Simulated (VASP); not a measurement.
# Ti3Sn (Pm-3m) in VASP: notebook

Runs on Ti3Sn. Level: PBEsol. Tasks: single point, relaxation of cell and atoms.

All numbers are computed with VASP 6.6.1; they aren't measurements. Logs are shortened: lines on timing, memory, paths and dates and some standing lists are left out, and cuts for length are marked.

## 1. The cell of the first run

The structure is cubic, space group Pm-3m (No. 221). The conventional cell has a = 4.113 Å, b = 4.113 Å, c = 4.113 Å, α = 90.00°, β = 90.00°, γ = 90.00°. Ti (site symmetry 4/mmm) has 8 Ti at 2.91 Å and 4 Sn at 2.91 Å within 3.8 Å. Sn (site symmetry m-3m) has 12 Ti at 2.91 Å within 3.8 Å.

## 2. Single point, PBEsol

INCAR reads:

```
SYSTEM = Ti3Sn
PREC     = Accurate       ! precision mode
ENCUT    = 520            ! plane-wave cutoff, eV
EDIFF    = 1E-6           ! SCF threshold, eV
ISMEAR   = 0              ! smearing method
SIGMA    = 0.1            ! smearing width, eV
LREAL    = .FALSE.        ! projectors in reciprocal space
LASPH    = .TRUE.         ! aspherical terms in the spheres
NELM     = 80             ! most SCF steps
ALGO     = Fast           ! electronic algorithm
ISIF     = 2              ! what is computed and relaxed
LWAVE    = .FALSE.        ! write WAVECAR
LCHARG   = .FALSE.        ! write CHGCAR
GGA      = PS             ! functional
NBANDS   = 33             ! bands
```

KPOINTS reads:

```
Automatic mesh
0
G
  10 10 10
  0 0 0
```

POSCAR reads:

```
Ti3Sn
1.0
    4.1126396623      0.0000000000      0.0000000000
    0.0000000000      4.1126396623      0.0000000000
    0.0000000000      0.0000000000      4.1126396623
Ti Sn
3 1
Direct
    0.5000000000      0.5000000000      0.0000000000
    0.5000000000      0.0000000000      0.5000000000
    0.0000000000      0.5000000000      0.5000000000
    0.0000000000      0.0000000000      0.0000000000
```

Potentials or basis: VASP PAW PBE potentials, release 64 (Ti_sv, Sn_d).

Started as:

```bash
> cat potpaw_PBE.64/Ti_sv/POTCAR potpaw_PBE.64/Sn_d/POTCAR > POTCAR
> mpirun -np 1 vasp_std > vasp.out
```

OUTCAR:

```text
SYSTEM = Ti3Sn
   PREC = Accurate
   ENCUT = 520
   EDIFF = 1E-6
   ISMEAR = 0
   LREAL = .FALSE.
   LASPH = .TRUE.
   NELM = 80
   ISIF = 2
   GGA = PS

 ion  position               nearest neighbor table
   1  0.500  0.500  0.000-   2 2.91   3 2.91   4 2.91   2 2.91   3 2.91   2 2.91   4 2.91   2 2.91
                             3 2.91   4 2.91   3 2.91   4 2.91
   2  0.500  0.000  0.500-   1 2.91   3 2.91   4 2.91   1 2.91   4 2.91   1 2.91   3 2.91   1 2.91
                             3 2.91   4 2.91   4 2.91   3 2.91
   3  0.000  0.500  0.500-   1 2.91   2 2.91   4 2.91   1 2.91   4 2.91   2 2.91   4 2.91   4 2.91
                             1 2.91   2 2.91   1 2.91   2 2.91
   4  0.000  0.000  0.000-   1 2.91   2 2.91   3 2.91   2 2.91   3 2.91   1 2.91   3 2.91   3 2.91
                             1 2.91   2 2.91   2 2.91   1 2.91

  LATTYP: Found a simple cubic cell.
 ALAT       =     4.1126396623

  Lattice vectors:

 A1 = (   4.1126396623,   0.0000000000,   0.0000000000)
 A2 = (   0.0000000000,   4.1126396623,   0.0000000000)
 A3 = (   0.0000000000,   0.0000000000,   4.1126396623)

Analysis of symmetry for initial positions (statically):
=====================================================================
 Subroutine PRICEL returns:
 Original cell was already a primitive cell.

 Routine SETGRP: Setting up the symmetry group for a
 simple cubic supercell.

 Subroutine GETGRP returns: Found 48 space group operations
 (whereof 48 operations were pure point group operations)
 out of a pool of 48 trial point group operations.

The static configuration has the point symmetry O_h .

Analysis of symmetry for dynamics (positions and initial velocities):
=====================================================================
 Subroutine PRICEL returns:
 Original cell was already a primitive cell.

 Routine SETGRP: Setting up the symmetry group for a
 simple cubic supercell.

 Subroutine GETGRP returns: Found 48 space group operations
 (whereof 48 operations were pure point group operations)
 out of a pool of 48 trial point group operations.

The dynamic configuration has the point symmetry O_h .

 Subroutine INISYM returns: Found 48 space group operations
 (whereof 48 operations are pure point group operations),
 and found     1 'primitive' translations

----------------------------------------------------------------------------------------

                                     Primitive cell

  volume of cell :      69.5604

  direct lattice vectors                    reciprocal lattice vectors
     4.112639662  0.000000000  0.000000000     0.243152837  0.000000000  0.000000000
     0.000000000  4.112639662  0.000000000     0.000000000  0.243152837  0.000000000
     0.000000000  0.000000000  4.112639662     0.000000000  0.000000000  0.243152837

  length of vectors
     4.112639662  4.112639662  4.112639662     0.243152837  0.243152837  0.243152837

  position of ions in fractional coordinates (direct lattice)
     0.500000000  0.500000000  0.000000000
     0.500000000  0.000000000  0.500000000
     0.000000000  0.500000000  0.500000000
     0.000000000  0.000000000  0.000000000

  ion indices of the primitive-cell ions
   primitive index   ion index
                 1           1
                 2           2
                 3           3
                 4           4

----------------------------------------------------------------------------------------

 KPOINTS: Automatic mesh

Automatic generation of k-mesh.
 Grid dimensions read from file:
 generate k-points for:   10   10   10

 Generating k-lattice:

  Cartesian coordinates                     Fractional coordinates (reciprocal lattice)
     0.024315284  0.000000000  0.000000000     0.100000000  0.000000000  0.000000000
     0.000000000  0.024315284  0.000000000     0.000000000  0.100000000  0.000000000
     0.000000000  0.000000000  0.024315284     0.000000000  0.000000000  0.100000000

  Length of vectors
     0.024315284  0.024315284  0.024315284

  Shift w.r.t. Gamma in fractional coordinates (k-lattice)
     0.000000000  0.000000000  0.000000000

 Subroutine IBZKPT returns following result:
 ===========================================

 Found     56 irreducible k-points:

 Following reciprocal coordinates:
            Coordinates               Weight
  0.000000  0.000000  0.000000      1.000000
  0.100000  0.000000  0.000000      6.000000
  0.200000  0.000000  0.000000      6.000000
  0.300000  0.000000  0.000000      6.000000
  0.400000  0.000000  0.000000      6.000000
  0.500000  0.000000  0.000000      3.000000
[... 16 lines left out ...]
  0.200000  0.100000  0.100000     24.000000
  0.300000  0.100000  0.100000     24.000000
 [... further k-points ...]
   k-points           NKPTS =     56   k-points in BZ     NKDIM =     56   number of bands    NBANDS=     33
   number of dos      NEDOS =    301   number of ions     NIONS =      4
   total plane-waves  NPLWV =  32768
   dimension x,y,z NGX =    32 NGY =   32 NGZ =   32
   dimension x,y,z NGXF=    64 NGYF=   64 NGZF=   64
   ions per type =               3   1
   NGX,Y,Z   is equivalent  to a cutoff of  12.94, 12.94, 12.94 a.u.
   NGXF,Y,Z  is equivalent  to a cutoff of  25.87, 25.87, 25.87 a.u.
 SYSTEM =  Ti3Sn
   PREC   = accura    normal or accurate (medium, high low for compatibility)
   ISTART =      0    job   : 0-new  1-cont  2-samecut
   ICHARG =      2    charge: 1-file 2-atom 10-const
   ISPIN  =      1    spin polarized calculation?
   LNONCOLLINEAR =      F non collinear calculations
   LSORBIT =      F    spin-orbit coupling
   LASPH  =      T    aspherical Exc in radial PAW
   ENCUT  =  520.0 eV  38.22 Ry    6.18 a.u.   7.65  7.65  7.65*2*pi/ulx,y,z
   NELM   =     80;   NELMIN=  2; NELMDL= -5     # of ELM steps
   EDIFF  = 0.1E-05   stopping-criterion for ELM
   LREAL  =      F    real-space projection
   EDIFFG = 0.1E-04   stopping-criterion for IOM
   NSW    =      0    number of steps for IOM
   IBRION =     -1    ionic relax: 0-MD 1-quasi-New 2-CG
   NFREE  =      0    steps in history (QN), initial steepest desc. (CG)
   ISIF   =      2    stress and relaxation
   ISYM   =      2    0-nonsym 1-usesym 2-fastsym
   POTIM  = 0.5000    time-step for ionic-motion
   TEBEG  =    0.0;   TEEND  =   0.0 temperature during run
   PSTRESS=    0.0 pullay stress
   NELECT =      50.0000    total number of electrons
   NUPDOWN=      -1.0000    fix difference up-down
   EMIN   =  10.00;   EMAX   =-10.00  energy-range for DOS
   EFERMI =   0.00;   METHOD = LEGACY
   ISMEAR =     0;   SIGMA  =   0.10  broadening in eV -4-tet -1-fermi 0-gaus
   EFERMI_NEDOS =   21; number of points for ismear=-14 and -15
   IALGO  =     68    algorithm
   IMIX   =      4    mixing-type and parameters
     AMIX     =   0.40;   BMIX     =  1.00
     AMIX_MAG =   1.60;   BMIX_MAG =  1.00
  volume/ion in A,a.u.               =      17.39       117.35
  Fermi-wavevector in a.u.,A,eV,Ry     =   1.466485  2.771254 29.260378  2.150577
  Thomas-Fermi vector in A             =   2.582216
   LORBIT       =      0    0 simple, 1 ext, 2 COOP (PROOUT), +10 PAW based schemes
   GGA     = PS    functional components
   LHFCALC =     F    Hartree Fock is set to
   AEXX    =    0.0000 exact exchange contribution
   IVDW    =     0    specifies the selected vdW correction
   LEPSILON=     F    determine dielectric tensor
   LRPA    =     F    only Hartree local field effects (RPA)
 non-spin polarized calculation
 RMM-DIIS sequential band-by-band and
 Gauss-broadening in eV      SIGMA  =   0.10
  energy-cutoff  :      520.00
  volume of cell :       69.56
 maximum number of plane-waves:      1888
 NGX is ok and might be reduce to    32
   NGX = 15   NGY = 15   NGZ = 15

 number of electron      50.0000010 magnetization

 Free energy of the ion-electron system (eV)
  ---------------------------------------------------
  ext. energy  EPLUGINS =         0.00000000
  ---------------------------------------------------
  free energy    TOTEN  =       -30.53290203 eV

  energy without entropy =      -30.50530458  energy(sigma->0) =      -30.51910331

 E-fermi :   9.6457     XC(G=0): -11.9172

 val. band max:        9.6406006933   @ k =   0.2000   0.0000   0.0000
 cond. band min:       9.6486493452   @ k =   0.5000   0.4000   0.3000
 fundamental gap:      0.0080486519
 Fermi energy:         9.6456610760

 k-point     1 :       0.0000    0.0000    0.0000
  band No.  band energies     occupation
      1     -46.8913      2.00000
      2     -46.7667      2.00000
      3     -46.7667      2.00000
      4     -23.4321      2.00000
      5     -23.4321      2.00000
      6     -23.4321      2.00000
[... 25 lines left out ...]
     32      12.4916      0.00000
     33      12.9369      0.00000

 k-point     2 :       0.1000    0.0000    0.0000
  band No.  band energies     occupation
      1     -46.8886      2.00000
      2     -46.7694      2.00000
      3     -46.7667      2.00000
      4     -23.4262      2.00000
      5     -23.4262      2.00000
      6     -23.4244      2.00000
[... 25 lines left out ...]
     32      12.4811      0.00000
     33      13.3469      0.00000

 k-point     3 :       0.2000    0.0000    0.0000
  band No.  band energies     occupation
      1     -46.8808      2.00000
      2     -46.7771      2.00000
      3     -46.7666      2.00000
      4     -23.4093      2.00000
      5     -23.4093      2.00000
      6     -23.4026      2.00000
[... 25 lines left out ...]
     32      12.4235      0.00000
     33      12.6909      0.00000

 k-point     4 :       0.3000    0.0000    0.0000
  band No.  band energies     occupation
      1     -46.8692      2.00000
      2     -46.7887      2.00000
      3     -46.7664      2.00000
      4     -23.3851      2.00000
      5     -23.3851      2.00000
      6     -23.3714      2.00000
[... 673 lines left out ...]
     32      12.3487      0.00000
     33      12.6416      0.00000

 k-point    23 :       0.2000    0.1000    0.1000
  band No.  band energies     occupation
      1     -46.8759      2.00000
      2     -46.7780      2.00000
      3     -46.7705      2.00000
      4     -23.4326      2.00000
      5     -23.3887      2.00000
      6     -23.3746      2.00000
[... 25 lines left out ...]
     32      12.3188      0.00000
     33      12.3577      0.00000

 k-point    24 :       0.3000    0.1000    0.1000
  band No.  band energies     occupation
      1     -46.8647      2.00000
      2     -46.7891      2.00000
      3     -46.7704      2.00000
      4     -23.4158      2.00000
      5     -23.3680      2.00000
      6     -23.3506      2.00000
[... 25 lines left out ...]
     32      12.0224      0.00000
     33      12.3335      0.00000

 [... further k-points ...]

------------------------ aborting loop because EDIFF is reached ----------------------------------------

  FORCE on cell =-STRESS in cart. coord.  units (eV):
  Direction    XX          YY          ZZ          XY          YZ          ZX
  --------------------------------------------------------------------------------------
  -------------------------------------------------------------------------------------
  Total       -0.0263824     -0.0263824     -0.0263824      0.0000000      0.0000000     -0.0000000
  in kB       -0.6076631     -0.6076631     -0.6076631      0.0000000      0.0000000     -0.0000000
  external PRESSURE =      -0.6076631 kB  Pullay stress =       0.0000000 kB

 VOLUME and BASIS-vectors are now :
 -----------------------------------------------------------------------------
  energy-cutoff  :      520.00
  volume of cell :       69.56
      direct lattice vectors                 reciprocal lattice vectors
     4.112639662  0.000000000  0.000000000     0.243152837  0.000000000  0.000000000
     0.000000000  4.112639662  0.000000000     0.000000000  0.243152837  0.000000000
     0.000000000  0.000000000  4.112639662     0.000000000  0.000000000  0.243152837

 POSITION                                       TOTAL-FORCE (eV/Angst)
 -----------------------------------------------------------------------------------
      2.05632      2.05632      0.00000         0.000000      0.000000      0.000000
      2.05632      0.00000      2.05632         0.000000      0.000000      0.000000
      0.00000      2.05632      2.05632         0.000000      0.000000      0.000000
      0.00000      0.00000      0.00000         0.000000      0.000000      0.000000
 -----------------------------------------------------------------------------------
    total drift:                                0.000000     -0.000000     -0.000000

  FREE ENERGIE OF THE ION-ELECTRON SYSTEM (eV)
  ---------------------------------------------------
  free  energy   TOTEN  =       -30.5329020332 eV

  energy  without entropy=      -30.5053045782  energy(sigma->0) =      -30.51910331
```

Wall time 2.3 min (1 thread of Intel Xeon 6975P-C (Granite Rapids), shared host); peak memory 0.25 GiB.

Results:

```yaml
Free_energy: -30.5329 eV
Pressure: -0.1 GPa
Band_gap_on_the_k_mesh: zero (bands 25 and 26 overlap by 0.86 eV)
```

Levels at points of the mesh, in eV from the Fermi level:
```csv
k point,band 23,band 24,band 25,band 26,band 27,band 28
"(0.00, 0.00, 0.00)",-1.18,-1.18,-0.37,-0.37,-0.37,1.56
"(0.50, 0.00, 0.00)",-0.74,-0.57,0.37,0.37,0.58,0.85
"(0.50, 0.50, 0.00)",-0.49,-0.39,-0.39,0.54,0.54,1.36
"(0.50, 0.50, 0.50)",-2.02,-2.02,0.49,0.49,0.49,0.67
```

Caveat: the PAW data sets were made with another functional, which shifts forces and pressure a little; spin-orbit coupling is left out, which moves the levels of the heavy elements.

## 3. Relaxation of cell and atoms, PBEsol

This run uses another cell than the first one, of 18.10 Å³/atom.

INCAR reads:

```
SYSTEM = Ti3Sn
PREC = Accurate
ENCUT = 600
EDIFF = 1E-6
ISMEAR = 0
SIGMA = 0.1
LREAL = .False.
LASPH = .True.
NELM = 60
ALGO = Fast
ISIF = 3
LWAVE = .False.
LCHARG = .False.
GGA = PS
IBRION = 2
NSW = 70
EDIFFG = -0.005
```

KPOINTS reads:

```
Automatic mesh
0
Gamma
  10 10 10
  0 0 0
```

POSCAR reads:

```
Ti3Sn
1.0
    4.1680917601      0.0000000000      0.0000000000
    0.0000000000      4.1680917601      0.0000000000
    0.0000000000      0.0000000000      4.1680917601
Ti Sn
3 1
Direct
    0.5000000000      0.5000000000      0.0000000000
    0.5000000000      0.0000000000      0.5000000000
    0.0000000000      0.5000000000      0.5000000000
    0.0000000000      0.0000000000      0.0000000000
```

Potentials or basis: VASP PAW PBE potentials, release 64 (Ti_sv, Sn_d).

Started as:

```bash
> cat potpaw_PBE.64/Ti_sv/POTCAR potpaw_PBE.64/Sn_d/POTCAR > POTCAR
> mpirun -np 1 vasp_std > vasp.out
```

Wall time 11 min (1 thread of Intel Xeon 6975P-C (Granite Rapids), shared host); peak memory 0.31 GiB.

It converged, with:

```yaml
Free_energy: -30.5342 eV
Relaxed_volume: 17.38 Å³/atom
Relaxed_cell: a = 4.112 Å, b = 4.112 Å, c = 4.112 Å, α = 90.00°, β = 90.00°, γ = 90.00°
Space_group_after_relaxing_to_0.1_Å: Pm-3m (No. 221)
Energy_gained_by_relaxing: 10.7 meV/atom
Ionic_steps: 3
Pressure_after_relaxing: 0.0 GPa
Band_gap_on_the_k_mesh: zero (bands 25 and 26 overlap by 0.86 eV)
```

The path:
```tsv
step	energy change (eV)	largest force (eV/Å)	pressure (GPa)	volume (Å³)
1	0.0000	0.0000	-4.46	72.41
2	-0.0125	0.0000	4.37	67.26
3	-0.0427	0.0000	0.00	69.52
```

Final structure:
```yaml
crystal:
  lattice:
    - [4.11189, 0.00000, 0.00000]
    - [0.00000, 4.11189, 0.00000]
    - [0.00000, 0.00000, 4.11189]
  atoms:
    - { symbol: Ti, position: [0.50000, 0.50000, 0.00000] }
    - { symbol: Ti, position: [0.50000, 0.00000, 0.50000] }
    - { symbol: Ti, position: [0.00000, 0.50000, 0.50000] }
    - { symbol: Sn, position: [0.00000, 0.00000, 0.00000] }
```

Levels at points of the mesh, in eV from the Fermi level:
```
           k point  band 22  band 23  band 24  band 25  band 26  band 27  band 28  band 29
(0.00, 0.00, 0.00)    -1.18    -1.18    -1.18    -0.37    -0.37    -0.37     1.56     1.56
(0.50, 0.00, 0.00)    -1.94    -0.74    -0.57     0.37     0.37     0.58     0.85     1.62
(0.50, 0.50, 0.00)    -1.56    -0.49    -0.39    -0.39     0.54     0.54     1.37     1.48
(0.50, 0.50, 0.50)    -2.02    -2.02    -2.02     0.49     0.49     0.49     0.67     1.61
```

Caveat: the PAW data sets were made with another functional, which shifts forces and pressure a little; spin-orbit coupling is left out, which moves the levels of the heavy elements.
